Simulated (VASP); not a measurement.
# LaOF: the relaxed cell at several levels, part 2 of 3

Aim: relax LaOF at several levels and hold each cell against experiment. The start is a cell from a database of measured crystal structures.

VASP 6.6.1, plane waves and PAW; the level of theory is named at each step.

So far. Step 2 (Relaxation with PBEsol): It ends with a largest force of 0.002 eV/Å and a pressure of -0.03 GPa. The volume lies -3.3 % from that of the database's start, which holds the thermal and zero-point expansion of its experiment. The conventional cell has a = 4.037 and c = 5.773 Å.

### 3. Relaxation with LDA

This step: LDA; plane waves and PAW (La, O, F) (VASP 6.6.1).

LDA, the lowest rung, knows the local density alone.

Input file INCAR:

```
SYSTEM = LaOF
PREC = Accurate
ENCUT = 560
EDIFF = 1E-06
NELM = 100
ISMEAR = -1
SIGMA = 0.05
LREAL = .FALSE.
ALGO = Normal
GGA = CA
NBANDS = 30
LASPH = .TRUE.
LORBIT = 11
LWAVE = .FALSE.
LCHARG = .FALSE.
KPAR = 2
IBRION = 2
NSW = 60
ISIF = 3
EDIFFG = -0.01
```

Input file POSCAR:

```
LaOF
1.0
    4.0847000000      0.0000000000      0.0000000000
    0.0000000000      4.0847000000      0.0000000000
    0.0000000000      0.0000000000      5.8295000000
La O F
2 2 2
Direct
    0.5000000000      0.0000000000      0.7849000000
    0.0000000000      0.5000000000      0.2151000000
    0.0000000000      0.0000000000      0.0000000000
    0.5000000000      0.5000000000      0.0000000000
    0.0000000000      0.0000000000      0.5000000000
    0.5000000000      0.5000000000      0.5000000000
```

Input file KPOINTS:

```
Automatic mesh
0
Gamma
6 6 4
0 0 0
```

PAW data sets: La, O and F (PBE family, release 64).

On the command line:

```bash
mpirun -np 2 vasp_std
```

The program printed:

```text
[banner, memory and clock lines left out]
running    2 mpi-ranks, on    1 nodes
 distrk:  each k-point on    1 cores,    2 groups
 distr:  one band on    1 cores,    1 groups

 POSCAR found type information on POSCAR LaO F
 POSCAR found :  3 types and       6 ions
 [... a notice as in an earlier step ...]

 LDA part: xc-table for (Slater(with rela. corr.)+CA(PZ))
 , standard interpolation
 POSCAR, INCAR and KPOINTS ok, starting setup
 FFT: planning ... GRIDC
 FFT: planning ... GRID_SOFT
 FFT: planning ... GRID
 WAVECAR not read
 entering main loop
       N       E                     dE             d eps       ncg     rms          rms(c)
DAV:   1     0.623214813479E+03    0.62321E+03   -0.20086E+04  1840   0.262E+03
DAV:   2     0.146697353169E+03   -0.47652E+03   -0.44922E+03  2304   0.414E+02
DAV:   3    -0.204243303384E+02   -0.16712E+03   -0.16211E+03  2764   0.239E+02
DAV:   4    -0.545454198276E+02   -0.34121E+02   -0.33338E+02  3352   0.946E+01
DAV:   5    -0.562852667314E+02   -0.17398E+01   -0.17364E+01  2824   0.250E+01    0.135E+01
DAV:   6    -0.510847740898E+02    0.52005E+01   -0.39294E+01  2896   0.387E+01    0.636E+00
DAV:   7    -0.511467854002E+02   -0.62011E-01   -0.45856E+00  3472   0.183E+01    0.354E+00
DAV:   8    -0.510468820113E+02    0.99903E-01   -0.11956E+00  2984   0.728E+00    0.163E+00
DAV:   9    -0.510012436272E+02    0.45638E-01   -0.13866E-01  3112   0.302E+00    0.793E-01
DAV:  10    -0.509947924272E+02    0.64512E-02   -0.13736E-01  2752   0.231E+00    0.244E-01
DAV:  11    -0.509956646972E+02   -0.87227E-03   -0.23901E-02  2960   0.117E+00    0.156E-01
DAV:  12    -0.509953596150E+02    0.30508E-03   -0.26643E-03  3344   0.427E-01    0.681E-02
DAV:  13    -0.509953395939E+02    0.20021E-04   -0.43286E-04  2880   0.126E-01    0.359E-02
DAV:  14    -0.509953408360E+02   -0.12421E-05   -0.23217E-04  3224   0.978E-02    0.189E-02
DAV:  15    -0.509953385596E+02    0.22764E-05   -0.48317E-05  2976   0.520E-02    0.129E-02
DAV:  16    -0.509953370634E+02    0.14963E-05   -0.51195E-06  2384   0.175E-02    0.847E-03
DAV:  17    -0.509953357800E+02    0.12833E-05   -0.65275E-06  2176   0.191E-02    0.251E-03
DAV:  18    -0.509953357122E+02    0.67858E-07   -0.94699E-07  1464   0.138E-02
   1 F= -.50995336E+02 E0= -.50995336E+02  d E =-.509953E+02
 curvature:   0.00 expect dE= 0.000E+00 dE for cont linesearch  0.000E+00
 trial: gam= 0.00000 g(F)=  0.709E-03 g(S)=  0.426E+00 ort = 0.000E+00 (trialstep = 0.100E+01)
 search vector abs. value=  0.427E+00
 bond charge predicted
       N       E                     dE             d eps       ncg     rms          rms(c)
DAV:   1    -0.546123678702E+02   -0.36170E+01   -0.98433E+01  2426   0.775E+01    0.144E+01
DAV:   2    -0.514085068865E+02    0.32039E+01   -0.15740E+01  2876   0.344E+01    0.343E+00
DAV:   3    -0.510925804763E+02    0.31593E+00   -0.10253E+00  2806   0.111E+01    0.139E+00
DAV:   4    -0.510258152179E+02    0.66765E-01   -0.54462E-01  2930   0.768E+00    0.617E-01
DAV:   5    -0.510263377723E+02   -0.52255E-03   -0.90046E-02  3326   0.265E+00    0.420E-01
DAV:   6    -0.510262337775E+02    0.10399E-03   -0.76004E-03  3184   0.670E-01    0.322E-01
DAV:   7    -0.510277253284E+02   -0.14916E-02   -0.26811E-03  3436   0.460E-01    0.230E-01
DAV:   8    -0.510273010027E+02    0.42433E-03   -0.64634E-03  3010   0.661E-01    0.331E-02
DAV:   9    -0.510273199096E+02   -0.18907E-04   -0.31034E-04  2728   0.146E-01    0.235E-02
DAV:  10    -0.510273187674E+02    0.11422E-05   -0.47466E-05  3264   0.632E-02    0.143E-02
DAV:  11    -0.510273176522E+02    0.11152E-05   -0.24567E-05  3120   0.379E-02    0.529E-03
DAV:  12    -0.510273174477E+02    0.20447E-06   -0.18174E-06  1656   0.137E-02
   2 F= -.51027317E+02 E0= -.51027317E+02  d E =-.319817E-01
[...]
3 F= -.51117105E+02 E0= -.51117105E+02  d E =-.121769E+00
[...]
4 F= -.51126568E+02 E0= -.51126568E+02  d E =-.946351E-02
 trial-energy change:   -0.009464  1 .order   -0.009357   -0.019992    0.001279
 step:   0.8566(harm=  0.8551)  dis= 0.01947  next Energy=   -51.126606 (dE=-0.950E-02)
 bond charge predicted
       N       E                     dE             d eps       ncg     rms          rms(c)
DAV:   1    -0.511265877835E+02   -0.19554E-04   -0.79903E-03  2652   0.623E-01    0.500E-02
DAV:   2    -0.511266041349E+02   -0.16351E-04   -0.83922E-04  2850   0.265E-01    0.144E-02
DAV:   3    -0.511266045425E+02   -0.40755E-06   -0.45609E-05  3252   0.629E-02    0.799E-03
DAV:   4    -0.511266033775E+02    0.11649E-05   -0.11699E-05  2800   0.316E-02    0.402E-03
DAV:   5    -0.511266032801E+02    0.97426E-07   -0.16493E-06  1660   0.108E-02
   5 F= -.51126603E+02 E0= -.51126603E+02  d E =-.949860E-02
 curvature:  -0.45 expect dE=-0.831E-05 dE for cont linesearch -0.385E-07
 trial: gam= 0.00454 g(F)=  0.534E-06 g(S)=  0.181E-04 ort =-0.445E-04 (trialstep = 0.899E+00)
 search vector abs. value=  0.187E-04
 reached required accuracy - stopping structural energy minimisation
```

Run time: 84 s. Hardware: 2 MPI ranks of Intel Xeon 6975P-C (Granite Rapids), shared host; peak memory 0.48 GiB; 2.8 min of CPU time.

OUTCAR, selected parts (step 3):

```text
 Found     30 irreducible k-points:

   NELECT =      48.0000    total number of electrons

 E-fermi :   6.0079

 k-point     1 :       0.0000    0.0000    0.0000
  band No.  band energies     occupation
    ...
     20       3.4288      2.00000
     21       3.4288      2.00000
     22       3.5601      2.00000
     23       4.4375      2.00000
     24       4.4375      2.00000
     25       9.7750      0.00000
     26       9.8608      0.00000
     27      10.1362      0.00000
     28      10.4358      0.00000
     29      10.4358      0.00000
    ...

 k-point     2 :       0.1667    0.0000    0.0000
  band No.  band energies     occupation
    ...
     20       3.4032      2.00000
     21       3.5507      2.00000
     22       3.5589      2.00000
     23       4.2313      2.00000
     24       4.4340      2.00000
     25       9.7539      0.00000
     26      10.1237      0.00000
     27      10.2303      0.00000
     28      10.4474      0.00000
     29      10.4698      0.00000
    ...

  Total        0.0101998      0.0101998     -0.0451447      0.0000000      0.0000000      0.0000000
  in kB        0.1786600      0.1786600     -0.7907561      0.0000000      0.0000000      0.0000000
  external PRESSURE =      -0.1444787 kB  Pullay stress =       0.0000000 kB

  energy-cutoff  :      560.00
  volume of cell :       91.47
      direct lattice vectors                 reciprocal lattice vectors
     4.000622869  0.000000000 -0.000000000     0.249961077  0.000000000 -0.000000000
     0.000000000  4.000622869  0.000000000     0.000000000  0.249961077  0.000000000
     0.000000000  0.000000000  5.715038600     0.000000000  0.000000000  0.174976946

 POSITION                                       TOTAL-FORCE (eV/Angst)
 -----------------------------------------------------------------------------------
      2.00031      0.00000      4.46847         0.000000     -0.000000      0.002353
      0.00000      2.00031      1.24657        -0.000000      0.000000     -0.002353
      0.00000      0.00000     -0.00000        -0.000000      0.000000      0.000000
      2.00031      2.00031     -0.00000        -0.000000     -0.000000      0.000000
      0.00000      0.00000      2.85752        -0.000000      0.000000      0.000000
      2.00031      2.00031      2.85752         0.000000     -0.000000      0.000000
 -----------------------------------------------------------------------------------
    total drift:                                0.000000     -0.000000     -0.000000

  FREE ENERGIE OF THE ION-ELECTRON SYSTEM (eV)
  ---------------------------------------------------
  free  energy   TOTEN  =       -51.1266032801 eV

  energy  without entropy=      -51.1266032801  energy(sigma->0) =      -51.12660328

 total charge
# of ion       s       p       d       f       tot
--------------------------------------------------
    1        2.045   5.680   0.643   0.264   8.631
    2        2.045   5.680   0.643   0.264   8.631
    3        1.554   3.460   0.000   0.000   5.015
    4        1.554   3.460   0.000   0.000   5.015
    5        1.723   4.345   0.000   0.000   6.069
    6        1.723   4.345   0.000   0.000   6.069
--------------------------------------------------
tot         10.645  26.971   1.286   0.528  39.429

[... 9 parts as in an earlier step ...]

[... 5 further parts left out ...]
```

CONTCAR:

```
LaOF
   1.00000000000000
     4.0006228693455066    0.0000000000000000   -0.0000000000000000
     0.0000000000000000    4.0006228693455066    0.0000000000000000
     0.0000000000000000    0.0000000000000000    5.7150385996798123
  La              O               F
     2     2     2
Direct
     0.5000000000000000    0.0000000000000000    0.7818786405410507
     0.0000000000000000    0.5000000000000000    0.2181213594589493
     0.0000000000000000    0.0000000000000000    0.0000000000000000
     0.5000000000000000    0.5000000000000000    0.0000000000000000
     0.0000000000000000    0.0000000000000000    0.5000000000000000
     0.5000000000000000    0.5000000000000000    0.5000000000000000
```

The PAW data sets were made with PBE, though LDA sets exist; this is a small mismatch.

The steps of the relaxation:

```
step  energy less that of the first step (eV)  largest force (eV/Å)  pressure (GPa)  volume (Å³)
   1                                   0.0000                0.0857           -6.92        97.26
   2                                  -0.0320                1.0157            7.00        87.74
   3                                  -0.1218                0.4752           -0.10        91.95
   4                                  -0.1312                0.0330           -0.02        91.44
   5                                  -0.1313                0.0024           -0.01        91.47
```

```
conventional cell, symmetrised  before  after  change
                         a (Å)   4.085  4.001  -2.1 %
                         b (Å)   4.085  4.001  -2.1 %
                         c (Å)   5.830  5.715  -2.0 %
              volume (Å³/atom)   16.21  15.24  -6.0 %
```

The atoms that moved most (Å, as changes of fractional coordinates times the final cell):

```
atom     dx     dy      dz  length
 La1  0.000  0.000  -0.017   0.017
 La2  0.000  0.000   0.017   0.017
```

Final coordinates:

```xyz
6
Lattice="4.0006 0.0000 0.0000 0.0000 4.0006 0.0000 0.0000 0.0000 5.7150" Properties=species:S:1:pos:R:3 pbc="T T T"
La    2.0003    0.0000    4.4685
La    0.0000    2.0003    1.2466
O     0.0000    0.0000    0.0000
O     2.0003    2.0003    0.0000
F     0.0000    0.0000    2.8575
F     2.0003    2.0003    2.8575
```

Numbers from this step:

- free energy (TOTEN): -51.1266 eV
- Fermi energy: 6.008 eV
- pressure: -0.01445 GPa
- SCF cycles over all ionic steps: 55
- gap on the k-mesh: 4.640 eV
- least direct gap on the k-mesh: 4.665 eV

It ends at 15.24 Å³/atom, -6.0 % from the start, with -0.01 GPa left. The conventional cell has a = 4.001 and c = 5.715 Å.

### 4. Relaxation with PBE

This step: PBE; plane waves and PAW (La, O, F) (VASP 6.6.1).

PBE, the usual starting point, adds the gradient of the density.

Changes to INCAR since step 3:

```diff
@@ -9,3 +9,3 @@
 ALGO = Normal
-GGA = CA
+GGA = PE
 NBANDS = 30
```

POSCAR is that of step 3.

KPOINTS is that of step 3.

On the command line:

```bash
mpirun -np 2 vasp_std
```

The program printed:

```text
[banner, memory and clock lines left out]
running    2 mpi-ranks, on    1 nodes
[...]
LDA part: xc-table for (Slater+PW92), standard interpolation
 POSCAR, INCAR and KPOINTS ok, starting setup
[...]
entering main loop
       N       E                     dE             d eps       ncg     rms          rms(c)
DAV:   1     0.636758949928E+03    0.63676E+03   -0.20125E+04  1840   0.262E+03
DAV:   2     0.154314191458E+03   -0.48244E+03   -0.45478E+03  2312   0.416E+02
DAV:   3    -0.161666677622E+02   -0.17048E+03   -0.16541E+03  2764   0.241E+02
DAV:   4    -0.504899708525E+02   -0.34323E+02   -0.33404E+02  3338   0.952E+01
[...]
DAV:  15    -0.465969688334E+02    0.13599E-04   -0.10328E-04  2872   0.736E-02    0.130E-02
DAV:  16    -0.465969666161E+02    0.22173E-05   -0.15292E-05  3000   0.267E-02    0.479E-03
DAV:  17    -0.465969663547E+02    0.26137E-06   -0.65977E-06  2328   0.173E-02
   1 F= -.46596966E+02 E0= -.46596966E+02  d E =-.465970E+02
[... from here on, the cycles between the ionic steps are left out ...]
   2 F= -.46598606E+02 E0= -.46598606E+02  d E =-.163979E-02
   3 F= -.46598933E+02 E0= -.46598933E+02  d E =-.196669E-02
   4 F= -.46599253E+02 E0= -.46599253E+02  d E =-.319636E-03
   5 F= -.46599256E+02 E0= -.46599256E+02  d E =-.323109E-03
[...]
reached required accuracy - stopping structural energy minimisation
```

Elapsed: 73 s, on 2 MPI ranks; peak memory 0.54 GiB; 2.4 min of CPU time.

From OUTCAR (step 4):

```text
  Total       -0.0237490     -0.0237490      0.0192004      0.0000000      0.0000000      0.0000000
  in kB       -0.3881081     -0.3881081      0.3137753      0.0000000      0.0000000      0.0000000
  external PRESSURE =      -0.1541470 kB  Pullay stress =       0.0000000 kB

 POSITION                                       TOTAL-FORCE (eV/Angst)
 -----------------------------------------------------------------------------------
      2.04604      4.09208      4.60087         0.000000      0.000000     -0.007458
     -0.00000      2.04604      1.25396        -0.000000     -0.000000      0.007458
      0.00000      0.00000      0.00000        -0.000000     -0.000000      0.000000
      2.04604      2.04604      0.00000        -0.000000      0.000000      0.000000
     -0.00000     -0.00000      2.92742        -0.000000     -0.000000      0.000000
      2.04604      2.04604      2.92742         0.000000     -0.000000      0.000000
 -----------------------------------------------------------------------------------
    total drift:                                0.000000     -0.000000      0.000000

  FREE ENERGIE OF THE ION-ELECTRON SYSTEM (eV)
  ---------------------------------------------------
  free  energy   TOTEN  =       -46.5992561561 eV

  energy  without entropy=      -46.5992561560  energy(sigma->0) =      -46.59925616

[... 2 parts as in an earlier step ...]

[... 2 further parts left out ...]
[key lines of the parts left out:]
E-fermi :   5.5875
```

Relaxation path:

```
step  energy less that of the first step (eV)  largest force (eV/Å)  pressure (GPa)  volume (Å³)
   1                                   0.0000                0.0567            0.75        97.26
   2                                  -0.0016                0.0813           -0.42        98.33
   3                                  -0.0020                0.0753           -0.10        98.02
   4                                  -0.0023                0.0159            0.00        98.04
   5                                  -0.0023                0.0075           -0.02        98.04
```

```
conventional cell, symmetrised  before  after  change
                         a (Å)   4.085  4.092  +0.2 %
                         b (Å)   4.085  4.092  +0.2 %
                         c (Å)   5.830  5.855  +0.4 %
              volume (Å³/atom)   16.21  16.34  +0.8 %
```

The relaxed structure:

```xyz
6
Lattice="4.0921 0.0000 0.0000 0.0000 4.0921 0.0000 0.0000 0.0000 5.8548" Properties=species:S:1:pos:R:3 pbc="T T T"
La    2.0460    0.0000    4.6009
La    0.0000    2.0460    1.2540
O     0.0000    0.0000    0.0000
O     2.0460    2.0460    0.0000
F     0.0000    0.0000    2.9274
F     2.0460    2.0460    2.9274
```

It ends at 16.34 Å³/atom, +0.8 % from the start, with -0.02 GPa left. The conventional cell has a = 4.092 and c = 5.855 Å.

### 5. Relaxation with r2SCAN

This step: r2SCAN; plane waves and PAW (La, O, F) (VASP 6.6.1).

r2SCAN adds the kinetic-energy density, costs more than a GGA and is run with LASPH.

Changes to INCAR since step 4:

```diff
@@ -9,5 +9,5 @@
 ALGO = Normal
-GGA = PE
+METAGGA = R2SCAN
+LASPH = .TRUE.
 NBANDS = 30
-LASPH = .TRUE.
 LORBIT = 11
```

POSCAR is that of step 4.

KPOINTS is that of step 4.

On the command line:

```bash
mpirun -np 2 vasp_std
```

The program printed:

```text
[banner, memory and clock lines left out]
running    2 mpi-ranks, on    1 nodes
[...]
[... a notice as in an earlier step ...]

 LDA part: xc-table for (None), standard interpolation
 POSCAR, INCAR and KPOINTS ok, starting setup
[...]
entering main loop
       N       E                     dE             d eps       ncg     rms          rms(c)
DAV:   1     0.598795082714E+03    0.59880E+03   -0.20484E+04  1832   0.265E+03
DAV:   2     0.973697374933E+02   -0.50143E+03   -0.47504E+03  2280   0.435E+02
DAV:   3    -0.866408041169E+02   -0.18401E+03   -0.17878E+03  2810   0.249E+02
DAV:   4    -0.122302159793E+03   -0.35661E+02   -0.35277E+02  3360   0.103E+02
[...]
DAV:  17    -0.102786993937E+03    0.15287E-04   -0.86115E-05  2888   0.576E-02    0.200E-02
DAV:  18    -0.102787078472E+03   -0.84535E-04   -0.71468E-05  3144   0.590E-02    0.777E-03
DAV:  19    -0.102787077962E+03    0.50946E-06   -0.46678E-06  2344   0.165E-02
   1 F= -.10278708E+03 E0= -.10278708E+03  d E =-.102787E+03
[... from here on, the cycles between the ionic steps are left out ...]
   2 F= -.10278803E+03 E0= -.10278803E+03  d E =-.955923E-03
   3 F= -.10278972E+03 E0= -.10278972E+03  d E =-.264049E-02
   4 F= -.10278995E+03 E0= -.10278995E+03  d E =-.234238E-03
 trial-energy change:   -0.000234  1 .order   -0.000223   -0.000502    0.000055
 step:   0.8295(harm=  0.8207)  dis= 0.00298  next Energy=  -102.789955 (dE=-0.237E-03)
 reached required accuracy - stopping structural energy minimisation
```

Wall time 3.5 min (2 MPI ranks); peak memory 0.59 GiB.

From OUTCAR (step 5):

```text
  Total       -0.0049268     -0.0049268      0.0094584      0.0000000     -0.0000000      0.0000000
  in kB       -0.0818975     -0.0818975      0.1572252      0.0000000     -0.0000000      0.0000000
  external PRESSURE =      -0.0021899 kB  Pullay stress =       0.0000000 kB

 POSITION                                       TOTAL-FORCE (eV/Angst)
 -----------------------------------------------------------------------------------
      2.03546      0.00000      4.56163         0.000000      0.000000      0.009120
      4.07091      2.03546      1.25438        -0.000000     -0.000000     -0.009120
      4.07091      0.00000      0.00000         0.000000     -0.000000      0.000000
      2.03546      2.03546     -0.00000         0.000000     -0.000000      0.000000
      0.00000      4.07091      2.90800         0.000000      0.000000      0.000000
      2.03546      2.03546      2.90800         0.000000     -0.000000      0.000000
 -----------------------------------------------------------------------------------
    total drift:                                0.000000     -0.000000      0.000000

  FREE ENERGIE OF THE ION-ELECTRON SYSTEM (eV)
  ---------------------------------------------------
  free  energy   TOTEN  =      -102.7899526922 eV

  energy  without entropy=     -102.7899526922  energy(sigma->0) =     -102.78995269

[... 2 parts as in an earlier step ...]

[... 2 further parts left out ...]
[key lines of the parts left out:]
E-fermi :   5.4994
```

(Continued in part 3 of 3.)

[Lines on the potential files, build, host, timing and source positions are cut from VASP's logs without a mark.]

[Logs are printed without paths, hosts, clocks, repeated set-up lines and the standing remarks that a program may print on its own settings, such as how far it seeks lower states.]

[Hosts, paths, dates, database ids (printed as entryN), source tags and the programs' standing remarks are cut or masked in the printed files.]

[A measured line is paired with the nearest computed mode of its activity, which favours agreement.]

[In band tables of VASP the shares of atoms and orbitals are scaled to a sum of 1 inside the atoms' spheres.]
